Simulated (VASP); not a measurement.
# LuRu3C (Pm-3m) in VASP: notebook, part 2 of 2

VASP 6.6.1.

## (3) Single point, PBEsol+D3(BJ)

This run uses another cell than the first one, of 12.18 Å³/atom.

Input file INCAR:

```
SYSTEM = LuRu3C
ALGO     = Normal         ! electronic algorithm
EDIFF    = 1E-7           ! SCF threshold, eV
ENCUT    = 520            ! plane-wave cutoff, eV
GGA      = PS             ! functional
ISIF     = 2              ! what is computed and relaxed
ISMEAR   = -1             ! smearing method
IVDW     = 12             ! dispersion correction
LASPH    = .True.         ! aspherical terms in the spheres
LCHARG   = .False.        ! write CHGCAR
LREAL    = .False.        ! projectors in reciprocal space
LWAVE    = .False.        ! write WAVECAR
NBANDS   = 44             ! bands
NELM     = 60             ! most SCF steps
PREC     = Accurate       ! precision mode
SIGMA    = 0.1            ! smearing width, eV
```

Input file KPOINTS:

```
k-points
0
Gamma
  6 6 6
  0 0 0
```

Input file POSCAR:

```
LuRu3C
1.0
    3.9340932061      0.0000000000      0.0000000000
    0.0000000000      3.9340932061      0.0000000000
    0.0000000000      0.0000000000      3.9340932061
Lu Ru C
1 3 1
Direct
    0.5000000000      0.5000000000      0.5000000000
    0.5000000000      0.0000000000      0.0000000000
    0.0000000000      0.5000000000      0.0000000000
    0.0000000000      0.0000000000      0.5000000000
    0.0000000000      0.0000000000      0.0000000000
```

Potentials or basis: VASP PAW PBE potentials, release 64 (Lu, Ru_pv, C).

Started as:

```bash
> cat potpaw_PBE.64/Lu/POTCAR potpaw_PBE.64/Ru_pv/POTCAR potpaw_PBE.64/C/POTCAR > POTCAR
> mpirun -np 1 vasp_std > vasp.out
```

OUTCAR:

```text
SYSTEM = LuRu3C
   EDIFF = 1E-7
   ENCUT = 520
   GGA = PS
   ISIF = 2
   ISMEAR = -1
   IVDW = 12
   LASPH = .True.
   LREAL = .False.
   NELM = 60
   PREC = Accurate
 IVDW          = 12

 ion  position               nearest neighbor table
   1  0.500  0.500  0.500-   2 2.78   3 2.78   4 2.78   2 2.78   3 2.78   2 2.78   4 2.78   2 2.78
                             3 2.78   4 2.78   3 2.78   4 2.78
   2  0.500  0.000  0.000-   5 1.97   5 1.97   4 2.78   1 2.78   1 2.78   4 2.78   1 2.78   3 2.78
                             1 2.78   3 2.78   4 2.78   3 2.78   4 2.78   3 2.78
   3  0.000  0.500  0.000-   5 1.97   5 1.97   4 2.78   1 2.78   1 2.78   4 2.78   2 2.78   4 2.78
                             2 2.78   4 2.78   1 2.78   2 2.78   1 2.78   2 2.78
   4  0.000  0.000  0.500-   5 1.97   5 1.97   3 2.78   1 2.78   2 2.78   3 2.78   2 2.78   1 2.78
                             3 2.78   3 2.78   1 2.78   2 2.78   2 2.78   1 2.78
   5  0.000  0.000  0.000-   2 1.97   3 1.97   4 1.97   4 1.97   3 1.97   2 1.97

  LATTYP: Found a simple cubic cell.
 ALAT       =     3.9340932061

  Lattice vectors:

 A1 = (   3.9340932061,   0.0000000000,   0.0000000000)
 A2 = (   0.0000000000,   3.9340932061,   0.0000000000)
 A3 = (   0.0000000000,   0.0000000000,   3.9340932061)

Analysis of symmetry for initial positions (statically):
=====================================================================
 Subroutine PRICEL returns:
 Original cell was already a primitive cell.

 Routine SETGRP: Setting up the symmetry group for a
 simple cubic supercell.

 Subroutine GETGRP returns: Found 48 space group operations
 (whereof 48 operations were pure point group operations)
 out of a pool of 48 trial point group operations.

The static configuration has the point symmetry O_h .

Analysis of symmetry for dynamics (positions and initial velocities):
=====================================================================
 Subroutine PRICEL returns:
 Original cell was already a primitive cell.

 Routine SETGRP: Setting up the symmetry group for a
 simple cubic supercell.

 Subroutine GETGRP returns: Found 48 space group operations
 (whereof 48 operations were pure point group operations)
 out of a pool of 48 trial point group operations.

The dynamic configuration has the point symmetry O_h .

 Subroutine INISYM returns: Found 48 space group operations
 (whereof 48 operations are pure point group operations),
 and found     1 'primitive' translations

----------------------------------------------------------------------------------------

                                     Primitive cell

  volume of cell :      60.8883

  direct lattice vectors                    reciprocal lattice vectors
     3.934093206  0.000000000  0.000000000     0.254188182  0.000000000  0.000000000
     0.000000000  3.934093206  0.000000000     0.000000000  0.254188182  0.000000000
     0.000000000  0.000000000  3.934093206     0.000000000  0.000000000  0.254188182

  length of vectors
     3.934093206  3.934093206  3.934093206     0.254188182  0.254188182  0.254188182

  position of ions in fractional coordinates (direct lattice)
     0.500000000  0.500000000  0.500000000
     0.500000000  0.000000000  0.000000000
     0.000000000  0.500000000  0.000000000
     0.000000000  0.000000000  0.500000000
     0.000000000  0.000000000  0.000000000

  ion indices of the primitive-cell ions
   primitive index   ion index
                 1           1
[... 34 lines left out ...]
  0.166667  0.000000  0.000000      6.000000
  0.333333  0.000000  0.000000      6.000000
  0.500000  0.000000  0.000000      3.000000
  0.166667  0.166667  0.000000     12.000000
  0.333333  0.166667  0.000000     24.000000
[... 12 lines left out ...]
  0.500000  0.500000  0.333333      6.000000
  0.500000  0.500000  0.500000      1.000000
   k-points           NKPTS =     20   k-points in BZ     NKDIM =     20   number of bands    NBANDS=     44
   number of dos      NEDOS =    301   number of ions     NIONS =      5
   total plane-waves  NPLWV =  27000
   dimension x,y,z NGX =    30 NGY =   30 NGZ =   30
   dimension x,y,z NGXF=    60 NGYF=   60 NGZF=   60
   ions per type =               1   3   1
   NGX,Y,Z   is equivalent  to a cutoff of  12.68, 12.68, 12.68 a.u.
   NGXF,Y,Z  is equivalent  to a cutoff of  25.35, 25.35, 25.35 a.u.
 SYSTEM =  LuRu3C
   PREC   = accura    normal or accurate (medium, high low for compatibility)
   ISTART =      0    job   : 0-new  1-cont  2-samecut
   ICHARG =      2    charge: 1-file 2-atom 10-const
   ISPIN  =      1    spin polarized calculation?
   LNONCOLLINEAR =      F non collinear calculations
   LSORBIT =      F    spin-orbit coupling
   LASPH  =      T    aspherical Exc in radial PAW
   ENCUT  =  520.0 eV  38.22 Ry    6.18 a.u.   7.31  7.31  7.31*2*pi/ulx,y,z
   NELM   =     60;   NELMIN=  2; NELMDL= -5     # of ELM steps
   EDIFF  = 0.1E-06   stopping-criterion for ELM
   LREAL  =      F    real-space projection
   EDIFFG = 0.1E-05   stopping-criterion for IOM
   NSW    =      0    number of steps for IOM
   IBRION =     -1    ionic relax: 0-MD 1-quasi-New 2-CG
   NFREE  =      0    steps in history (QN), initial steepest desc. (CG)
   ISIF   =      2    stress and relaxation
   ISYM   =      2    0-nonsym 1-usesym 2-fastsym
   POTIM  = 0.5000    time-step for ionic-motion
   TEBEG  =    0.0;   TEEND  =   0.0 temperature during run
   PSTRESS=    0.0 pullay stress
   NELECT =      71.0000    total number of electrons
   NUPDOWN=      -1.0000    fix difference up-down
   EMIN   =  10.00;   EMAX   =-10.00  energy-range for DOS
   EFERMI =   0.00;   METHOD = LEGACY
   ISMEAR =    -1;   SIGMA  =   0.10  broadening in eV -4-tet -1-fermi 0-gaus
   EFERMI_NEDOS =   21; number of points for ismear=-14 and -15
   IALGO  =     38    algorithm
   IMIX   =      4    mixing-type and parameters
     AMIX     =   0.40;   BMIX     =  1.00
     AMIX_MAG =   1.60;   BMIX_MAG =  1.00
  volume/ion in A,a.u.               =      12.18        82.18
  Fermi-wavevector in a.u.,A,eV,Ry     =   1.723123  3.256230 40.397782  2.969153
  Thomas-Fermi vector in A             =   2.799059
   LORBIT       =      0    0 simple, 1 ext, 2 COOP (PROOUT), +10 PAW based schemes
   GGA     = PS    functional components
   LHFCALC =     F    Hartree Fock is set to
   AEXX    =    0.0000 exact exchange contribution
   IVDW    =    12    specifies the selected vdW correction
   LEPSILON=     F    determine dielectric tensor
   LRPA    =     F    only Hartree local field effects (RPA)
 non-spin polarized calculation
  energy-cutoff  :      520.00
  volume of cell :       60.89
 maximum number of plane-waves:      1662
 NGX is ok and might be reduce to    30
   NGX = 15   NGY = 15   NGZ = 15

 number of electron      70.9999948 magnetization

 Free energy of the ion-electron system (eV)
  ---------------------------------------------------
  ext. energy  EPLUGINS =         0.00000000
  ---------------------------------------------------
  free energy    TOTEN  =       -45.66362770 eV

  energy without entropy =      -45.56556657  energy(sigma->0) =      -45.61459713

 E-fermi :  10.3611     XC(G=0): -14.2722

 val. band max:       10.3505643294   @ k =   0.5000   0.1667   0.0000
 cond. band min:      10.4034069731   @ k =   0.5000   0.5000   0.3333
 fundamental gap:      0.0528426438
 Fermi energy:        10.3611094399

 k-point     1 :       0.0000    0.0000    0.0000
  band No.  band energies     occupation
      1     -43.9656      2.00000
      2     -32.6267      2.00000
      3     -32.6267      2.00000
      4     -32.6267      2.00000
      5     -31.8428      2.00000
      6     -31.8428      2.00000
[... 929 lines left out ...]
     43      17.8796      0.00000
     44      17.8796      0.00000

------------------------ aborting loop because EDIFF is reached ----------------------------------------

 Edisp (eV)   -2.68913

 E8    (eV) :    -1.8476

  FORCE on cell =-STRESS in cart. coord.  units (eV):
  Direction    XX          YY          ZZ          XY          YZ          ZX
  --------------------------------------------------------------------------------------
  -------------------------------------------------------------------------------------
  Total      10.89525    10.89525    10.89525    -0.00000    -0.00000     0.00000
  in kB     286.69076   286.69076   286.69076    -0.00000    -0.00000     0.00000
  external pressure =      286.69 kB  Pullay stress =        0.00 kB

 VOLUME and BASIS-vectors are now :
 -----------------------------------------------------------------------------
  energy-cutoff  :      520.00
  volume of cell :       60.89
      direct lattice vectors                 reciprocal lattice vectors
     3.934093206  0.000000000  0.000000000     0.254188182  0.000000000  0.000000000
     0.000000000  3.934093206  0.000000000     0.000000000  0.254188182  0.000000000
     0.000000000  0.000000000  3.934093206     0.000000000  0.000000000  0.254188182

 POSITION                                       TOTAL-FORCE (eV/Angst)
 -----------------------------------------------------------------------------------
      1.96705      1.96705      1.96705         0.000000      0.000000      0.000000
      1.96705      0.00000      0.00000         0.000000      0.000000      0.000000
      0.00000      1.96705      0.00000         0.000000      0.000000      0.000000
      0.00000      0.00000      1.96705         0.000000      0.000000      0.000000
      0.00000      0.00000      0.00000         0.000000      0.000000      0.000000
 -----------------------------------------------------------------------------------
    total drift:                                0.000000     -0.000000      0.000000

  FREE ENERGIE OF THE ION-ELECTRON SYSTEM (eV)
  ---------------------------------------------------
  free  energy   TOTEN  =       -48.3527565247 eV

  energy  without entropy=      -48.2546954000  energy(sigma->0) =      -48.30372596
```

Run time: 33 s. Hardware: 1 thread of Intel Xeon 6975P-C (Granite Rapids), shared host; peak memory 0.22 GiB.

Results:

```
Free energy                : -48.3528 eV
Pressure                   : 28.7 GPa
Band gap on the k mesh     : zero (an odd number of electrons rules out a gap without spin polarisation)
Dispersion energy per atom : -0.538 eV
```

Levels at points of the mesh, in eV from the Fermi level:
```csv
k point,band 33,band 34,band 35,band 36,band 37,band 38
"(0.00, 0.00, 0.00)",-1.52,-0.53,-0.53,1.66,1.77,1.77
"(0.50, 0.00, 0.00)",-0.58,-0.45,-0.45,0.05,1.77,1.97
"(0.50, 0.50, 0.00)",-2.09,-1.01,-0.53,-0.49,0.12,3.07
"(0.50, 0.50, 0.50)",-0.74,1.45,1.45,1.45,1.95,1.95
```

Caveat: three body term missing; the cell stands under pressure; the PAW data sets were made with another functional, which shifts forces and pressure a little; spin-orbit coupling is left out, which moves the levels of the heavy elements.

## (4) Single point, PBEsol+D3(BJ)

This run uses another cell than the first one, of 12.52 Å³/atom.

Input file INCAR:

```
  PREC = Accurate
  ENCUT = 520
  EDIFF = 1E-7
  ISMEAR = -1
  SIGMA = 0.1
  LREAL = False
  LASPH = True
  NELM = 80
  ALGO = Normal
  ISIF = 2
  LWAVE = False
  LCHARG = False
  GGA = PS
  IVDW = 12
  NBANDS = 44
```

Input file KPOINTS:

```
Automatic mesh
0
Gamma
  6 6 6
```

POSCAR, as its differences from that of step 3:

```diff
@@ -2,5 +2,5 @@
 1.0
-    3.9340932061      0.0000000000      0.0000000000
-    0.0000000000      3.9340932061      0.0000000000
-    0.0000000000      0.0000000000      3.9340932061
+    3.9701752131      0.0000000000      0.0000000000
+    0.0000000000      3.9701752131      0.0000000000
+    0.0000000000      0.0000000000      3.9701752131
 Lu Ru C
```

Started as:

```bash
> cat potpaw_PBE.64/Lu/POTCAR potpaw_PBE.64/Ru_pv/POTCAR potpaw_PBE.64/C/POTCAR > POTCAR
> mpirun -np 1 vasp_std > vasp.out
```

Run time: 34 s. Hardware: 1 thread of Intel Xeon 6975P-C (Granite Rapids), shared host; peak memory 0.22 GiB.

Results (log left out):

* Free energy: -48.6031 eV
* Pressure: 18.7 GPa
* Band gap on the k mesh: zero (an odd number of electrons rules out a gap without spin polarisation)
* Dispersion energy per atom: -0.523 eV

Levels at points of the mesh, in eV from the Fermi level:
```csv
k point,band 32,band 33,band 34,band 35,band 36,band 37,band 38,band 39
"(0.00, 0.00, 0.00)",-1.45,-1.45,-0.52,-0.52,1.59,1.69,1.69,1.69
"(0.50, 0.00, 0.00)",-0.99,-0.57,-0.44,-0.44,0.05,1.69,1.92,1.92
"(0.50, 0.50, 0.00)",-2.03,-2.03,-0.96,-0.50,-0.44,0.11,2.93,2.93
"(0.50, 0.50, 0.50)",-0.69,-0.69,1.39,1.39,1.39,1.85,1.85,1.85
```

Caveat: three body term missing; the cell stands under pressure; the PAW data sets were made with another functional, which shifts forces and pressure a little; spin-orbit coupling is left out, which moves the levels of the heavy elements.

## (5) The runs side by side

| cell | gap on the mesh (eV) | pressure (GPa) |
| --- | --- | --- |
| a = 3.902 Å, 5 atoms | none | 38.6 |
| a = 3.934 Å, 5 atoms | none | 28.7 |
| a = 3.970 Å, 5 atoms | none | 18.7 |

Alike in all rows: task single point; level PBEsol+D3(BJ); potentials or basis VASP PAW PBE potentials, release 64 (Lu, Ru_pv, C); no spin polarisation; k mesh 6 × 6 × 6; cutoff (eV) 520; smearing fermi-dirac 0.1 eV.

Caveats: three body term missing; the cell stands under pressure; the PAW data sets were made with another functional, which shifts forces and pressure a little; spin-orbit coupling is left out, which moves the levels of the heavy elements.

Total energies depend on the potentials used, so only differences within one code and one set of settings carry meaning.
